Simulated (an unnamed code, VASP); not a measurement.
# Cross-check of SnS2 between VASP and the unnamed code, part 2 of 3

Wanted: the spread between two codes on one cell, functional and k mesh. The cell is taken from a series of runs on this material, whose earlier steps may have relaxed, scaled, displaced or heated it; both programs get it as it stands.

VASP 6.6.1 and the unnamed code.

So far: The starting structure; the unnamed code: zone-centre phonons, PBEsol.

## Step 3: VASP: zone-centre phonons, PBEsol

Level of this step: PBEsol; plane waves and PAW (Sn_d, S) (VASP).

The same cell, functional and mesh now go to VASP, with its own data sets.

Lines of VASP's logs that name or quote its potential files are left out.

The input, INCAR:

```
SYSTEM = SnS2
PREC = Accurate
ENCUT = 500
EDIFF = 1E-08
NELM = 120
ISMEAR = 0
SIGMA = 0.01
LREAL = .FALSE.
ALGO = Normal
GGA = PS
NBANDS = 32
LORBIT = 11
LWAVE = .FALSE.
LCHARG = .FALSE.
ISIF = 2
IBRION = 8
LASPH = .TRUE.
GGA_COMPAT = .FALSE.
EFERMI = MIDGAP
KPAR = 2
```

The input, POSCAR:

```
SnS2
1.0
    3.6511134247      0.0000000000      0.0000000000
   -1.8255567123      3.1619569779      0.0000000000
    0.0000000000      0.0000000000     12.1658265279
Sn S
2 4
Direct
    0.3333333334      0.6666666668      0.6250193575
    0.6666666668      0.3333333334      0.1250193575
    0.6666666668      0.3333333334      0.7461263578
    0.3333333334      0.6666666668      0.2461263578
    0.0000000001      0.0000000001      0.0038562848
    0.0000000001      0.0000000001      0.5038562848
```

The input, KPOINTS:

```
Automatic mesh
0
Gamma
9 9 2
0 0 0
```

The projector-augmented-wave data sets are Sn_d and S (PBE family, release 64).

Started as:

```console
$ mpirun -np 2 vasp_std
```

What it wrote:

```text
[banner, memory and clock lines left out]
running    2 mpi-ranks, on    1 nodes
 distrk:  each k-point on    1 cores,    2 groups
 distr:  one band on    1 cores,    1 groups

 POSCAR found type information on POSCAR SnS
 POSCAR found :  2 types and       6 ions
|                                                                             |
|               ----> ADVICE to this user running VASP <----                  |
|                                                                             |
|     You enforced a specific xc type in the INCAR file but a different       |
|     [... a line on the potential file left out ...]
|     I HOPE YOU KNOW WHAT YOU ARE DOING!                                     |
|                                                                             |

 LDA part: xc-table for (Slater+PW92), standard interpolation
 POSCAR, INCAR and KPOINTS ok, starting setup
 FFT: planning ... GRIDC
 FFT: planning ... GRID_SOFT
 FFT: planning ... GRID
 WAVECAR not read
 entering main loop
       N       E                     dE             d eps       ncg     rms          rms(c)
DAV:   1     0.508027612605E+03    0.50803E+03   -0.23748E+04  1624   0.191E+03
DAV:   2     0.475924127000E+02   -0.46044E+03   -0.44729E+03  1592   0.529E+02
DAV:   3    -0.255891002979E+02   -0.73182E+02   -0.71585E+02  1880   0.176E+02
DAV:   4    -0.293274584021E+02   -0.37384E+01   -0.37171E+01  1880   0.436E+01
DAV:   5    -0.294594268610E+02   -0.13197E+00   -0.13192E+00  2304   0.809E+00    0.120E+01
DAV:   6    -0.286139955117E+02    0.84543E+00   -0.16874E+00  2168   0.128E+01    0.824E+00
DAV:   7    -0.285595399885E+02    0.54456E-01   -0.74462E-01  2096   0.530E+00    0.113E+00
DAV:   8    -0.285415332798E+02    0.18007E-01   -0.12010E-01  2192   0.303E+00    0.961E-01
DAV:   9    -0.285418343562E+02   -0.30108E-03   -0.69806E-03  1992   0.474E-01    0.255E-01
DAV:  10    -0.285418203888E+02    0.13967E-04   -0.86988E-04  2272   0.269E-01    0.188E-01
DAV:  11    -0.285418593918E+02   -0.39003E-04   -0.24301E-04  1960   0.873E-02    0.399E-02
DAV:  12    -0.285418641189E+02   -0.47270E-05   -0.13212E-05  2128   0.229E-02    0.160E-02
DAV:  13    -0.285418663074E+02   -0.21886E-05   -0.90397E-06  2112   0.225E-02    0.767E-03
DAV:  14    -0.285418665330E+02   -0.22556E-06   -0.64332E-07  1960   0.591E-03    0.566E-03
DAV:  15    -0.285418666517E+02   -0.11874E-06   -0.10712E-07  1944   0.212E-03    0.442E-03
DAV:  16    -0.285418667354E+02   -0.83714E-07   -0.73768E-08  1640   0.119E-03    0.118E-03
DAV:  17    -0.285418667069E+02    0.28579E-07   -0.44215E-09  1304   0.554E-04    0.415E-04
DAV:  18    -0.285418666897E+02    0.17209E-07   -0.17978E-09  1240   0.367E-04    0.927E-05
DAV:  19    -0.285418666839E+02    0.57835E-08   -0.79823E-10  1248   0.210E-04
   1 F= -.28541867E+02 E0= -.28541867E+02  d E =0.000000E+00
 Linear response reoptimize wavefunctions to high precision
DAV:   1    -0.285418666867E+02   -0.28731E-08   -0.20096E-10  1248   0.132E-04
DAV:   2    -0.285418666867E+02    0.79126E-10   -0.83256E-11  1248   0.689E-05
 Linear response DOF=           6
 Linear response progress:
  Degree of freedom:   1/  6
       N       E                     dE             d eps       ncg     rms          rms(c)
RMM:   1    -0.207696235249E+00   -0.20770E+00    0.98752E-01  6414   0.116E+01
RMM:   2    -0.212983088179E+00   -0.52869E-02   -0.16848E-02  9377   0.783E-01    0.960E-02
RMM:   3    -0.212886050379E+00    0.97038E-04   -0.12156E-03 10449   0.204E-01    0.560E-02
RMM:   4    -0.212625754890E+00    0.26030E-03   -0.32344E-04 10515   0.651E-02    0.199E-02
RMM:   5    -0.212537197269E+00    0.88558E-04   -0.58519E-05 10700   0.214E-02    0.634E-03
RMM:   6    -0.212536405425E+00    0.79184E-06   -0.18418E-05 11180   0.809E-03    0.144E-03
RMM:   7    -0.212540912396E+00   -0.45070E-05   -0.28269E-06 11132   0.294E-03    0.577E-04
RMM:   8    -0.212544432423E+00   -0.35200E-05   -0.24623E-06 11381   0.139E-03    0.148E-04
RMM:   9    -0.212543616022E+00    0.81640E-06   -0.64492E-08 11536   0.629E-04    0.469E-05
RMM:  10    -0.212543734708E+00   -0.11869E-06   -0.99913E-09 11003   0.356E-04    0.253E-05
RMM:  11    -0.212543516580E+00    0.21813E-06    0.16698E-07 11665   0.226E-04    0.810E-06
RMM:  12    -0.212543445495E+00    0.71085E-07    0.15825E-07 11614   0.162E-04    0.895E-06
RMM:  13    -0.212543429322E+00    0.16173E-07    0.29258E-07 11599   0.129E-04    0.351E-06
RMM:  14    -0.212543450168E+00   -0.20846E-07   -0.62849E-08 11392   0.109E-04    0.278E-06
RMM:  15    -0.212543425340E+00    0.24828E-07    0.11896E-07 11642   0.982E-05    0.148E-06
RMM:  16    -0.212543440152E+00   -0.14812E-07    0.57405E-09 11024   0.911E-05    0.202E-06
RMM:  17    -0.212543442661E+00   -0.25092E-08   -0.19211E-08 10574   0.867E-05    0.259E-06
 first order change of Fermi-energy   0.71413E-05
 force on displaced ion       1 direction 1 :  -6.302  -0.000  -0.000
 Linear response progress:
  Degree of freedom:   2/  6
       N       E                     dE             d eps       ncg     rms          rms(c)
RMM:   1    -0.234455891652E+00   -0.23446E+00    0.10753E+00  1928   0.122E+01
RMM:   2    -0.238339243448E+00   -0.38834E-02   -0.17835E-02  2764   0.769E-01    0.205E-01
RMM:   3    -0.237166894245E+00    0.11723E-02   -0.13688E-03  2965   0.238E-01    0.116E-01
[...]
RMM:   5    -0.102192045708E+00   -0.32687E-04    0.15834E-06 10613   0.143E-02    0.677E-03
RMM:   6    -0.102174066968E+00    0.17979E-04   -0.16557E-06 10415   0.456E-03    0.266E-03
RMM:   7    -0.102190495975E+00   -0.16429E-04   -0.57999E-06 10295   0.187E-03    0.866E-04
RMM:   8    -0.102189465343E+00    0.10306E-05    0.20164E-06 11127   0.692E-04    0.105E-04
RMM:   9    -0.102188810524E+00    0.65482E-06    0.93326E-07 10947   0.255E-04    0.560E-05
RMM:  10    -0.102189025501E+00   -0.21498E-06   -0.33815E-07 11270   0.147E-04    0.155E-05
RMM:  11    -0.102189051519E+00   -0.26018E-07    0.91651E-07 11451   0.106E-04    0.793E-06
RMM:  12    -0.102189107329E+00   -0.55810E-07    0.36705E-07 10721   0.950E-05    0.406E-06
RMM:  13    -0.102189086621E+00    0.20708E-07    0.64824E-07 10586   0.913E-05    0.687E-07
RMM:  14    -0.102189088144E+00   -0.15238E-08    0.41440E-07  9643   0.899E-05    0.192E-07
RMM:  15    -0.102189085453E+00    0.26912E-08    0.49668E-07  9011   0.895E-05    0.124E-07
RMM:  16    -0.102189087023E+00   -0.15698E-08    0.46439E-07  8858   0.893E-05    0.132E-07
RMM:  17    -0.102189085570E+00    0.14530E-08    0.51970E-07  8911   0.892E-05    0.840E-08
 first order change of Fermi-energy  -0.50603E-04
 force on displaced ion       3 direction 1 :  -3.919  -0.001  -0.001
 Linear response progress:
  Degree of freedom:   4/  6
       N       E                     dE             d eps       ncg     rms          rms(c)
RMM:   1    -0.139149634903E+00   -0.13915E+00   -0.22121E-03  3525   0.159E+00
RMM:   2    -0.134775777533E+00    0.43739E-02   -0.39377E-03  2579   0.341E-01    0.181E-01
RMM:   3    -0.134626456326E+00    0.14932E-03   -0.63252E-04  2797   0.135E-01    0.733E-02
RMM:   4    -0.134628894884E+00   -0.24386E-05   -0.86151E-05  3004   0.615E-02    0.273E-02
RMM:   5    -0.134656104062E+00   -0.27209E-04   -0.82982E-05  2948   0.258E-02    0.914E-03
RMM:   6    -0.134642558885E+00    0.13545E-04   -0.11670E-05  3034   0.815E-03    0.289E-03
RMM:   7    -0.134644880012E+00   -0.23211E-05   -0.52971E-06  2929   0.250E-03    0.728E-04
RMM:   8    -0.134647346626E+00   -0.24666E-05   -0.30821E-08  3025   0.103E-03    0.333E-04
RMM:   9    -0.134649485151E+00   -0.21385E-05   -0.80703E-08  2933   0.555E-04    0.165E-04
RMM:  10    -0.134649653369E+00   -0.16822E-06   -0.61683E-10  3108   0.333E-04    0.810E-05
RMM:  11    -0.134649894240E+00   -0.24087E-06    0.28022E-07  3296   0.182E-04    0.357E-05
RMM:  12    -0.134650044952E+00   -0.15071E-06    0.87860E-08  3220   0.130E-04    0.104E-05
RMM:  13    -0.134650077191E+00   -0.32239E-07    0.21854E-07  3361   0.112E-04    0.363E-06
RMM:  14    -0.134650078366E+00   -0.11750E-08    0.21323E-07  3130   0.107E-04    0.202E-06
RMM:  15    -0.134650072131E+00    0.62346E-08    0.26372E-07  3195   0.105E-04    0.481E-07
RMM:  16    -0.134650076924E+00   -0.47924E-08    0.19343E-07  2914   0.104E-04    0.235E-07
RMM:  17    -0.134650079120E+00   -0.21961E-08    0.24733E-07  2654   0.104E-04    0.731E-08
 first order change of Fermi-energy  -0.12664E+00
 force on displaced ion       3 direction 3 :  -0.000   0.000 -10.098
 Linear response progress:
  Degree of freedom:   5/  6
       N       E                     dE             d eps       ncg     rms          rms(c)
RMM:   1    -0.102136604452E+00   -0.10214E+00    0.15033E-02 11516   0.151E+00
RMM:   2    -0.101434138902E+00    0.70247E-03   -0.34406E-03  8905   0.303E-01    0.121E-01
RMM:   3    -0.101808422117E+00   -0.37428E-03   -0.42122E-04 10313   0.995E-02    0.564E-02
RMM:   4    -0.102179648957E+00   -0.37123E-03   -0.70001E-05 10256   0.476E-02    0.128E-02
RMM:   5    -0.102214546400E+00   -0.34897E-04    0.23554E-06 10580   0.140E-02    0.676E-03
RMM:   6    -0.102196315938E+00    0.18230E-04   -0.31429E-07 10440   0.461E-03    0.260E-03
RMM:   7    -0.102212691519E+00   -0.16376E-04   -0.21847E-06 10290   0.186E-03    0.847E-04
RMM:   8    -0.102211733739E+00    0.95778E-06   -0.21464E-06 11177   0.695E-04    0.950E-05
RMM:   9    -0.102211043872E+00    0.68987E-06    0.88172E-08 10770   0.249E-04    0.527E-05
RMM:  10    -0.102211333717E+00   -0.28985E-06   -0.58213E-07 11292   0.146E-04    0.179E-05
RMM:  11    -0.102211362793E+00   -0.29076E-07    0.38113E-07 11413   0.102E-04    0.753E-06
RMM:  12    -0.102211426991E+00   -0.64198E-07   -0.48898E-08 10786   0.917E-05    0.374E-06
RMM:  13    -0.102211402366E+00    0.24624E-07    0.32065E-08 10602   0.874E-05    0.104E-06
RMM:  14    -0.102211401734E+00    0.63199E-09   -0.88429E-08  9774   0.856E-05    0.178E-07
 first order change of Fermi-energy  -0.51327E-04
 force on displaced ion       5 direction 1 :  -3.793  -0.001   0.000
 Linear response progress:
  Degree of freedom:   6/  6
       N       E                     dE             d eps       ncg     rms          rms(c)
RMM:   1    -0.139111578362E+00   -0.13911E+00   -0.18907E-03  3516   0.157E+00
RMM:   2    -0.134754576277E+00    0.43570E-02   -0.37446E-03  2574   0.337E-01    0.182E-01
RMM:   3    -0.134627176130E+00    0.12740E-03   -0.70836E-04  2828   0.135E-01    0.726E-02
RMM:   4    -0.134623500711E+00    0.36754E-05   -0.11085E-04  2996   0.604E-02    0.274E-02
RMM:   5    -0.134645276769E+00   -0.21776E-04   -0.54025E-05  2929   0.249E-02    0.888E-03
RMM:   6    -0.134634867974E+00    0.10409E-04   -0.33327E-06  3026   0.813E-03    0.298E-03
RMM:   7    -0.134637588250E+00   -0.27203E-05   -0.52654E-06  2943   0.262E-03    0.750E-04
RMM:   8    -0.134639744777E+00   -0.21565E-05    0.13586E-06  2983   0.996E-04    0.351E-04
RMM:   9    -0.134641809042E+00   -0.20643E-05    0.10005E-06  2938   0.528E-04    0.167E-04
RMM:  10    -0.134642191542E+00   -0.38250E-06    0.75204E-07  3039   0.325E-04    0.730E-05
RMM:  11    -0.134642352021E+00   -0.16048E-06   -0.24435E-08  3344   0.173E-04    0.330E-05
RMM:  12    -0.134642566891E+00   -0.21487E-06    0.34528E-07  3157   0.112E-04    0.112E-05
RMM:  13    -0.134642576534E+00   -0.96434E-08    0.54297E-07  3356   0.935E-05    0.389E-06
RMM:  14    -0.134642579439E+00   -0.29048E-08    0.56909E-07  3103   0.887E-05    0.121E-06
RMM:  15    -0.134642575148E+00    0.42906E-08    0.61770E-07  3203   0.862E-05    0.540E-07
RMM:  16    -0.134642579175E+00   -0.40267E-08    0.53402E-07  2842   0.853E-05    0.194E-07
RMM:  17    -0.134642578281E+00    0.89437E-09    0.52711E-07  2662   0.850E-05    0.849E-08
 first order change of Fermi-energy   0.64523E-01
 force on displaced ion       5 direction 3 :   0.000  -0.000 -10.070
 Linear response finished
```

(Part 2 of 3 ends here.)

[Lines on the potential files, build, host, timing and source positions are cut from VASP's logs without a mark.]

[Logs are printed without paths, hosts, clocks, repeated set-up lines and the standing remarks that a program may print on its own settings, such as how far it seeks lower states.]

[Hosts, paths, dates, database ids (printed as entryN), source tags and the programs' standing remarks are cut or masked in the printed files.]

[VASP runs that did not converge can be left out without a line of their own.]
